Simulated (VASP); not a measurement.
# Tc3N (P-6m2) in VASP: a series of runs

One crystal, Tc3N, is run at these levels: r2SCAN; tasks: single point.

All numbers are computed with VASP 6.6.1; they aren't measurements. Logs are shortened: lines on timing, memory, paths and dates and some standing lists are left out, and cuts for length are marked.

### Step 1. Starting point

The structure is hexagonal, space group P-6m2 (No. 187). The conventional cell has a = 2.798 Å, b = 2.798 Å, c = 7.039 Å, α = 90.00°, β = 90.00°, γ = 120.00°. Tc (site symmetry -6m2) has 12 Tc at 2.68 to 2.80 Å as nearest neighbours. Tc (site symmetry 3m) has 3 N at 2.13 Å as nearest neighbours. N (site symmetry -6m2) has 6 Tc at 2.13 Å as nearest neighbours.

The cell comes from a database or a generator and needn't be the stable form of this composition.

### Step 2. Single point, r2SCAN

File POSCAR:

```
Tc3N
1.0
    2.7977930000      0.0000000000      0.0000000000
   -1.3988965000      2.4229598125      0.0000000000
    0.0000000000      0.0000000000      7.0393400000
Tc N
3 1
Direct
    0.3333333333      0.6666666667      0.5000000000
    0.0000000000      0.0000000000      0.8033263400
    0.0000000000      0.0000000000      0.1966736600
    0.3333333333      0.6666666667      0.0000000000
```

File INCAR.step1:

```
SYSTEM = Tc3N
ALGO = Normal
EDIFF = 1E-4
ENCUT = 520
GGA = PE
ISMEAR = -1
LASPH = .True.
LCHARG = .False.
LREAL = .False.
LWAVE = .True.
NBANDS = 30
NELM = 80
PREC = Accurate
SIGMA = 0.05
```

File INCAR.step2:

```
SYSTEM = Tc3N
ALGO = Normal
EDIFF = 1E-6
ENCUT = 520
ISIF = 2
ISMEAR = -1
ISTART = 1
LASPH = .True.
LCHARG = .True.
LELF = .True.
LMIXTAU = .True.
LREAL = .False.
LVHAR = .True.
LWAVE = .False.
METAGGA = R2SCAN
NBANDS = 30
NELM = 80
PREC = Accurate
SIGMA = 0.05
```

File KPOINTS:

```
k-points
0
Gamma
  3 3 1
  0 0 0
```

Potentials or basis: VASP PAW PBE potentials, release 64 (Tc_pv, N).

The run is started by

```sh
cat potpaw_PBE.64/Tc_pv/POTCAR potpaw_PBE.64/N/POTCAR > POTCAR
cp INCAR.step1 INCAR
mpirun -np 1 vasp_std > vasp.out
cp INCAR.step2 INCAR
mpirun -np 1 vasp_std > vasp.out
```

OUTCAR:

```text
SYSTEM = Tc3N
   EDIFF = 1E-6
   ENCUT = 520
   ISIF = 2
   ISMEAR = -1
   ISTART = 1
   LASPH = .True.
   LREAL = .False.
   METAGGA = R2SCAN
   NELM = 80
   PREC = Accurate

 ion  position               nearest neighbor table
   1  0.333  0.667  0.500-   2 2.68   3 2.68   2 2.68   3 2.68   2 2.68   3 2.68
   2  0.000  0.000  0.803-   4 2.13   4 2.13   4 2.13   1 2.68   1 2.68   1 2.68   3 2.77
   3  0.000  0.000  0.197-   4 2.13   4 2.13   4 2.13   1 2.68   1 2.68   1 2.68   2 2.77
   4  0.333  0.667  0.000-   2 2.13   3 2.13   2 2.13   3 2.13   2 2.13   3 2.13

  LATTYP: Found a hexagonal cell.
 ALAT       =     2.7977930000
 C/A-ratio  =     2.5160331733

  Lattice vectors:

 A1 = (   2.7977930000,   0.0000000000,   0.0000000000)
 A2 = (  -1.3988965000,   2.4229598125,   0.0000000000)
 A3 = (   0.0000000000,   0.0000000000,   7.0393400000)

Analysis of symmetry for initial positions (statically):
=====================================================================
 Subroutine PRICEL returns:
 Original cell was already a primitive cell.

 Routine SETGRP: Setting up the symmetry group for a
 hexagonal supercell.

 Subroutine GETGRP returns: Found 12 space group operations
 (whereof 12 operations were pure point group operations)
 out of a pool of 24 trial point group operations.

The static configuration has the point symmetry D_3h.

Analysis of symmetry for dynamics (positions and initial velocities):
=====================================================================
 Subroutine PRICEL returns:
 Original cell was already a primitive cell.

 Routine SETGRP: Setting up the symmetry group for a
 hexagonal supercell.

 Subroutine GETGRP returns: Found 12 space group operations
 (whereof 12 operations were pure point group operations)
 out of a pool of 24 trial point group operations.

The dynamic configuration has the point symmetry D_3h.

 Subroutine INISYM returns: Found 12 space group operations
 (whereof 12 operations are pure point group operations),
 and found     1 'primitive' translations

----------------------------------------------------------------------------------------

                                     Primitive cell

  volume of cell :      47.7193

  direct lattice vectors                    reciprocal lattice vectors
     2.797793000  0.000000000  0.000000000     0.357424584  0.206359180  0.000000000
    -1.398896500  2.422959812  0.000000000     0.000000000  0.412718360  0.000000000
     0.000000000  0.000000000  7.039340000     0.000000000  0.000000000  0.142058773

  length of vectors
     2.797793000  2.797793000  7.039340000     0.412718360  0.412718360  0.142058773

  position of ions in fractional coordinates (direct lattice)
     0.333333333  0.666666667  0.500000000
     0.000000000  0.000000000  0.803326340
     0.000000000  0.000000000  0.196673660
     0.333333333  0.666666667  0.000000000

  ion indices of the primitive-cell ions
   primitive index   ion index
                 1           1
                 2           2
                 3           3
                 4           4

----------------------------------------------------------------------------------------

 KPOINTS: k-points

Automatic generation of k-mesh.
 Grid dimensions read from file:
 generate k-points for:    3    3    1

 Generating k-lattice:

  Cartesian coordinates                     Fractional coordinates (reciprocal lattice)
     0.119141528  0.068786393  0.000000000     0.333333333 -0.000000000  0.000000000
     0.000000000  0.137572787  0.000000000     0.000000000  0.333333333  0.000000000
     0.000000000  0.000000000  0.142058773     0.000000000  0.000000000  1.000000000

  Length of vectors
     0.137572787  0.137572787  0.142058773

  Shift w.r.t. Gamma in fractional coordinates (k-lattice)
     0.000000000  0.000000000  0.000000000

 Subroutine IBZKPT returns following result:
 ===========================================

 Found      3 irreducible k-points:

 Following reciprocal coordinates:
            Coordinates               Weight
  0.000000  0.000000  0.000000      1.000000
  0.333333 -0.000000  0.000000      6.000000
  0.333333  0.333333  0.000000      2.000000
   k-points           NKPTS =      3   k-points in BZ     NKDIM =      3   number of bands    NBANDS=     30
   number of dos      NEDOS =    301   number of ions     NIONS =      4
   total plane-waves  NPLWV =  31104
   dimension x,y,z NGX =    24 NGY =   24 NGZ =   54
   dimension x,y,z NGXF=    48 NGYF=   48 NGZF=  108
   ions per type =               3   1
   NGX,Y,Z   is equivalent  to a cutoff of  14.26, 14.26, 12.75 a.u.
   NGXF,Y,Z  is equivalent  to a cutoff of  28.52, 28.52, 25.51 a.u.
 SYSTEM =  Tc3N
   PREC   = accura    normal or accurate (medium, high low for compatibility)
   ISTART =      1    job   : 0-new  1-cont  2-samecut
   ICHARG =      0    charge: 1-file 2-atom 10-const
   ISPIN  =      1    spin polarized calculation?
   LNONCOLLINEAR =      F non collinear calculations
   LSORBIT =      F    spin-orbit coupling
   LASPH  =      T    aspherical Exc in radial PAW
   ENCUT  =  520.0 eV  38.22 Ry    6.18 a.u.   5.20  5.20 13.09*2*pi/ulx,y,z
   NELM   =     80;   NELMIN=  2; NELMDL=  0     # of ELM steps
   EDIFF  = 0.1E-05   stopping-criterion for ELM
   LREAL  =      F    real-space projection
   EDIFFG = 0.1E-04   stopping-criterion for IOM
   NSW    =      0    number of steps for IOM
   IBRION =     -1    ionic relax: 0-MD 1-quasi-New 2-CG
   NFREE  =      0    steps in history (QN), initial steepest desc. (CG)
   ISIF   =      2    stress and relaxation
   ISYM   =      2    0-nonsym 1-usesym 2-fastsym
   POTIM  = 0.5000    time-step for ionic-motion
   TEBEG  =    0.0;   TEEND  =   0.0 temperature during run
   PSTRESS=    0.0 pullay stress
   NELECT =      44.0000    total number of electrons
   NUPDOWN=      -1.0000    fix difference up-down
   EMIN   =  10.00;   EMAX   =-10.00  energy-range for DOS
   EFERMI =   0.00;   METHOD = LEGACY
   ISMEAR =    -1;   SIGMA  =   0.05  broadening in eV -4-tet -1-fermi 0-gaus
   EFERMI_NEDOS =   21; number of points for ismear=-14 and -15
   IALGO  =     38    algorithm
   IMIX   =      4    mixing-type and parameters
     AMIX     =   0.40;   BMIX     =  1.00
     AMIX_MAG =   1.60;   BMIX_MAG =  1.00
  volume/ion in A,a.u.               =      11.93        80.51
  Fermi-wavevector in a.u.,A,eV,Ry     =   1.593411  3.011110 34.544629  2.538959
  Thomas-Fermi vector in A             =   2.691645
   LORBIT       =      0    0 simple, 1 ext, 2 COOP (PROOUT), +10 PAW based schemes
   METAGGA = R2SCAN    functional components
   LHFCALC =     F    Hartree Fock is set to
   AEXX    =    0.0000 exact exchange contribution
   IVDW    =     0    specifies the selected vdW correction
   LEPSILON=     F    determine dielectric tensor
   LRPA    =     F    only Hartree local field effects (RPA)
 non-spin polarized calculation
  energy-cutoff  :      520.00
  volume of cell :       47.72
 maximum number of plane-waves:      1295
 NGX is ok and might be reduce to    24
   NGX = 11   NGY = 11   NGZ = 27

 number of electron      43.9999995 magnetization

 Free energy of the ion-electron system (eV)
  ---------------------------------------------------
  ext. energy  EPLUGINS =         0.00000000
  ---------------------------------------------------
  free energy    TOTEN  =       -86.84202255 eV

  energy without entropy =      -86.79948308  energy(sigma->0) =      -86.82075281

 E-fermi :  13.2209     XC(G=0): -15.1237

 val. band max:       13.1862826173   @ k =   0.3333  -0.0000   0.0000
 cond. band min:      13.6729441912   @ k =   0.3333  -0.0000   0.0000
 fundamental gap:      0.4866615738
 Fermi energy:        13.2209203208

 k-point     1 :       0.0000    0.0000    0.0000
  band No.  band energies     occupation
      1     -28.1778      2.00000
      2     -28.1235      2.00000
      3     -27.4359      2.00000
      4     -27.4359      2.00000
      5     -27.3760      2.00000
      6     -27.3760      2.00000
      7     -27.1254      2.00000
      8     -27.1254      2.00000
      9     -27.0951      2.00000
     10      -4.9394      2.00000
     11       4.7051      2.00000
     12       6.2982      2.00000
     13       7.3236      2.00000
     14       7.9545      2.00000
     15       7.9545      2.00000
     16      10.5806      2.00000
     17      10.5806      2.00000
     18      10.6661      2.00000
     19      10.9169      2.00000
     20      10.9169      2.00000
     21      12.0304      2.00000
     22      12.0304      2.00000
     23      12.1411      2.00000
     24      12.5701      2.00000
     25      12.7568      1.99981
     26      12.7568      1.99981
     27      15.0019      0.00000
     28      15.0019      0.00000
     29      16.0072      0.00000
     30      16.0072      0.00000

 k-point     2 :       0.3333   -0.0000    0.0000
  band No.  band energies     occupation
      1     -28.2039      2.00000
      2     -28.1542      2.00000
      3     -28.0473      2.00000
      4     -27.7838      2.00000
      5     -27.6149      2.00000
      6     -27.5737      2.00000
      7     -27.5228      2.00000
      8     -27.2429      2.00000
      9     -27.1666      2.00000
     10      -4.1497      2.00000
     11       5.0349      2.00000
     12       5.6012      2.00000
     13       7.6708      2.00000
     14       7.7256      2.00000
     15       8.4341      2.00000
     16       8.7369      2.00000
     17       9.5903      2.00000
     18      10.3118      2.00000
     19      11.0814      2.00000
     20      11.1559      2.00000
     21      11.6592      2.00000
     22      13.1863      1.33316
     23      13.6729      0.00024
     24      14.0150      0.00000
     25      14.0318      0.00000
     26      15.3323      0.00000
     27      15.3390      0.00000
     28      16.2278      0.00000
     29      16.7661      0.00000
     30      19.7679      0.00000

 k-point     3 :       0.3333    0.3333    0.0000
  band No.  band energies     occupation
      1     -28.1621      2.00000
      2     -28.1285      2.00000
      3     -28.0888      2.00000
      4     -28.0420      2.00000
      5     -27.9479      2.00000
      6     -27.6295      2.00000
      7     -27.5864      2.00000
      8     -27.4770      2.00000
      9     -27.2649      2.00000
     10      -3.7259      2.00000
     11       4.8101      2.00000
     12       6.0664      2.00000
     13       6.2905      2.00000
     14       8.1600      2.00000
     15       8.4824      2.00000
     16       9.2468      2.00000
     17       9.5969      2.00000
     18      10.1326      2.00000
     19      10.6081      2.00000
     20      11.1122      2.00000
     21      12.1293      2.00000
     22      14.1613      0.00000
     23      14.3966      0.00000
     24      14.4934      0.00000
     25      14.9700      0.00000
     26      15.1029      0.00000
     27      15.1369      0.00000
     28      17.5768      0.00000
     29      21.1462      0.00000
     30      22.4969      0.00000

------------------------ aborting loop because EDIFF is reached ----------------------------------------

  FORCE on cell =-STRESS in cart. coord.  units (eV):
  Direction    XX          YY          ZZ          XY          YZ          ZX
  --------------------------------------------------------------------------------------
  -------------------------------------------------------------------------------------
  Total        2.2760853      2.2760853      1.8013989      0.0000000      0.0000000     -0.0000000
  in kB       76.4197086     76.4197086     60.4820830      0.0000000      0.0000000     -0.0000000
  external PRESSURE =      71.1071667 kB  Pullay stress =       0.0000000 kB

 VOLUME and BASIS-vectors are now :
 -----------------------------------------------------------------------------
  energy-cutoff  :      520.00
  volume of cell :       47.72
      direct lattice vectors                 reciprocal lattice vectors
     2.797793000  0.000000000  0.000000000     0.357424584  0.206359180  0.000000000
    -1.398896500  2.422959812  0.000000000     0.000000000  0.412718360  0.000000000
     0.000000000  0.000000000  7.039340000     0.000000000  0.000000000  0.142058773

 POSITION                                       TOTAL-FORCE (eV/Angst)
 -----------------------------------------------------------------------------------
     -0.00000      1.61531      3.51967        -0.000000     -0.000000      0.000000
      0.00000      0.00000      5.65489        -0.000000      0.000000     -0.131587
      0.00000      0.00000      1.38445        -0.000000      0.000000      0.131587
     -0.00000      1.61531      0.00000         0.000000     -0.000000      0.000000
 -----------------------------------------------------------------------------------
    total drift:                                0.000000     -0.000000     -0.000000

  FREE ENERGIE OF THE ION-ELECTRON SYSTEM (eV)
  ---------------------------------------------------
  free  energy   TOTEN  =       -86.8420225482 eV

  energy  without entropy=      -86.7994830758  energy(sigma->0) =      -86.82075281
```

It took 21 s on 1 thread of Intel Xeon 6975P-C (Granite Rapids), shared host; peak memory 0.17 GiB.

What came out:

* Free energy: -86.8420 eV
* Pressure: 7.1 GPa
* Largest force: 0.132 eV/Å
* Band gap on the k mesh: none (metal or under the smearing width)

Forces on the atoms (eV/Å):
```
Tc   0.000  0.000  0.000
Tc   0.000  0.000 -0.132
Tc   0.000  0.000  0.132
N    0.000  0.000  0.000
```

Levels at points of the mesh, in eV from the Fermi level:
```tsv
k point	band 20	band 21	band 22	band 23	band 24	band 25
(0.00, 0.00, 0.00)	-2.30	-1.19	-1.19	-1.08	-0.65	-0.46
```

Caveat: the k mesh is coarse (spacing up to 0.89 Å⁻¹), so the values aren't converged; the PAW data sets were made with another functional, which shifts forces and pressure a little.

### Step 3. Single point, r2SCAN

POSCAR is that of step 2.

File INCAR.step1:

```
PREC = Accurate
ENCUT = 520
ISMEAR = -1
SIGMA = 0.05
LREAL = False
LASPH = True
NELM = 100
NBANDS = 30
GGA = PE
ALGO = Normal
EDIFF = 1E-4
LWAVE = True
LCHARG = False
```

File INCAR.step2:

```
PREC = Accurate
ENCUT = 520
EDIFF = 1E-6
ISMEAR = -1
SIGMA = 0.05
LREAL = False
LASPH = True
NELM = 100
ALGO = Normal
ISIF = 2
LWAVE = False
LCHARG = False
METAGGA = R2SCAN
LMIXTAU = True
NBANDS = 30
ISTART = 1
```

File KPOINTS:

```
Automatic mesh
0
Gamma
  5 5 2
```

Potentials or basis: VASP PAW PBE potentials, release 64 (Tc_pv, N).

The run is started by

```sh
cat potpaw_PBE.64/Tc_pv/POTCAR potpaw_PBE.64/N/POTCAR > POTCAR
cp INCAR.step1 INCAR
mpirun -np 1 vasp_std > vasp.out
cp INCAR.step2 INCAR
mpirun -np 1 vasp_std > vasp.out
```

It took 28 s on 1 thread of Intel Xeon 6975P-C (Granite Rapids), shared host; peak memory 0.18 GiB.

The run converged. Its results:

```yaml
Free_energy: -87.9658 eV
Pressure: -0.3 GPa
Largest_force: 0.086 eV/Å
Band_gap_on_the_k_mesh: none (metal or under the smearing width)
```

Forces in eV/Å, atoms in the order of the input:
```
Tc   0.000  0.000  0.000
Tc   0.000  0.000 -0.086
Tc   0.000  0.000  0.086
N    0.000  0.000  0.000
```

Stress tensor (GPa, compression positive):
```
-0.70  0.00  0.00
 0.00 -0.70  0.00
 0.00  0.00  0.36
```

Levels at points of the mesh, in eV from the Fermi level:
| k point | band 19 | band 20 | band 21 | band 22 | band 23 | band 24 | band 25 | band 26 |
| --- | --- | --- | --- | --- | --- | --- | --- | --- |
| (0.00, 0.00, 0.00) | -1.66 | -1.66 | -0.63 | -0.63 | -0.60 | -0.14 | 0.07 | 0.07 |
| (0.00, 0.00, 0.50) | -1.70 | -1.70 | -1.42 | -1.42 | -1.17 | -0.12 | 1.46 | 1.46 |

Caveat: the k mesh is coarse (spacing up to 0.52 Å⁻¹), so the values aren't converged; the PAW data sets were made with another functional, which shifts forces and pressure a little.

### Step 4. Single point, r2SCAN

POSCAR is that of step 3.

INCAR.step1 is that of step 3.

INCAR.step2: that of step 3 with these lines changed.

```diff
@@ -11,5 +11,7 @@
 LWAVE = False
-LCHARG = False
+LCHARG = True
 METAGGA = R2SCAN
 LMIXTAU = True
+LELF = True
+LVHAR = True
 NBANDS = 30
```

File KPOINTS:

```
Automatic mesh
0
Gamma
  7 7 3
```

The run is started by

```sh
cat potpaw_PBE.64/Tc_pv/POTCAR potpaw_PBE.64/N/POTCAR > POTCAR
cp INCAR.step1 INCAR
mpirun -np 1 vasp_std > vasp.out
cp INCAR.step2 INCAR
mpirun -np 1 vasp_std > vasp.out
```

It took 43 s on 1 thread of Intel Xeon 6975P-C (Granite Rapids), shared host; peak memory 0.17 GiB.

It converged, with:

```
Free energy            : -87.8634 eV
Pressure               : 0.2 GPa
Largest force          : 0.006 eV/Å
Band gap on the k mesh : none (metal or under the smearing width)
```

Forces in eV/Å, atoms in the order of the input:
```
Tc   0.000  0.000  0.000
Tc   0.000  0.000  0.006
Tc   0.000  0.000 -0.006
N    0.000  0.000  0.000
```

Stress tensor (GPa, compression positive):
```
 0.80  0.00  0.00
 0.00  0.80  0.00
 0.00  0.00 -1.09
```

Levels at points of the mesh, in eV from the Fermi level:
| k point | band 19 | band 20 | band 21 | band 22 | band 23 | band 24 | band 25 | band 26 |
| --- | --- | --- | --- | --- | --- | --- | --- | --- |
| (0.00, 0.00, 0.00) | -1.88 | -1.88 | -0.87 | -0.87 | -0.84 | -0.39 | -0.17 | -0.17 |

Caveat: the k mesh is coarse (spacing up to 0.37 Å⁻¹), so the values aren't converged; the PAW data sets were made with another functional, which shifts forces and pressure a little.

### Step 5. Single point, r2SCAN

POSCAR is that of step 4.

File INCAR.step1:

```
ALGO = Normal
EDIFF = 1E-4
ENCUT = 520
GGA = PE
ISMEAR = -1
LASPH = True
LCHARG = False
LREAL = False
LWAVE = True
NBANDS = 30
NELM = 60
PREC = Accurate
SIGMA = 0.05
```

File INCAR.step2:

```
ALGO = Normal
EDIFF = 1E-7
ENCUT = 520
ISIF = 2
ISMEAR = -1
ISTART = 1
LASPH = True
LCHARG = False
LMIXTAU = True
LREAL = False
LWAVE = False
METAGGA = R2SCAN
NBANDS = 30
NELM = 60
PREC = Accurate
SIGMA = 0.05
```

File KPOINTS:

```
k-points
0
Gamma
  9 9 3
```

The run is started by

```sh
cat potpaw_PBE.64/Tc_pv/POTCAR potpaw_PBE.64/N/POTCAR > POTCAR
cp INCAR.step1 INCAR
mpirun -np 1 vasp_std > vasp.out
cp INCAR.step2 INCAR
mpirun -np 1 vasp_std > vasp.out
```

Wall time 69 s (1 thread of Intel Xeon 6975P-C (Granite Rapids), shared host); peak memory 0.19 GiB.

The run converged. Its results:

- Free energy: -87.8949 eV
- Pressure: 0.0 GPa
- Largest force: 0.047 eV/Å
- Band gap on the k mesh: none (metal or under the smearing width)

Forces on the atoms (eV/Å):
```
Tc   0.000  0.000  0.000
Tc   0.000  0.000  0.047
Tc   0.000  0.000 -0.047
N    0.000  0.000  0.000
```

Stress tensor (GPa, compression positive):
```
-0.35  0.00  0.00
 0.00 -0.35  0.00
 0.00  0.00  0.69
```

Levels at points of the mesh, in eV from the Fermi level:
| k point | band 18 | band 19 | band 20 | band 21 | band 22 | band 23 | band 24 | band 25 | band 26 | band 27 |
| --- | --- | --- | --- | --- | --- | --- | --- | --- | --- | --- |
| (0.00, 0.00, 0.00) | -2.20 | -1.87 | -1.87 | -0.86 | -0.86 | -0.83 | -0.38 | -0.16 | -0.16 | 2.16 |

Caveat: the PAW data sets were made with another functional, which shifts forces and pressure a little.

### Step 6. Summary

```csv
k mesh,mesh quality,gap on the mesh (eV),pressure (GPa),largest force (eV/Å)
3 × 3 × 1,coarse,none,7.1,0.13
5 × 5 × 2,coarse,none,-0.3,0.09
7 × 7 × 3,coarse,none,0.2,0.01
9 × 9 × 3,not flagged,none,0.0,0.05
```

Alike in all rows: task single point; level r2SCAN; potentials or basis VASP PAW PBE potentials, release 64 (Tc_pv, N); no spin polarisation; cell as given; cutoff (eV) 520; smearing fermi-dirac 0.05 eV.

Caveats: some runs use coarse meshes; the PAW data sets were made with another functional, which shifts forces and pressure a little.

Absolute energies hang on the potentials; compare differences alone.
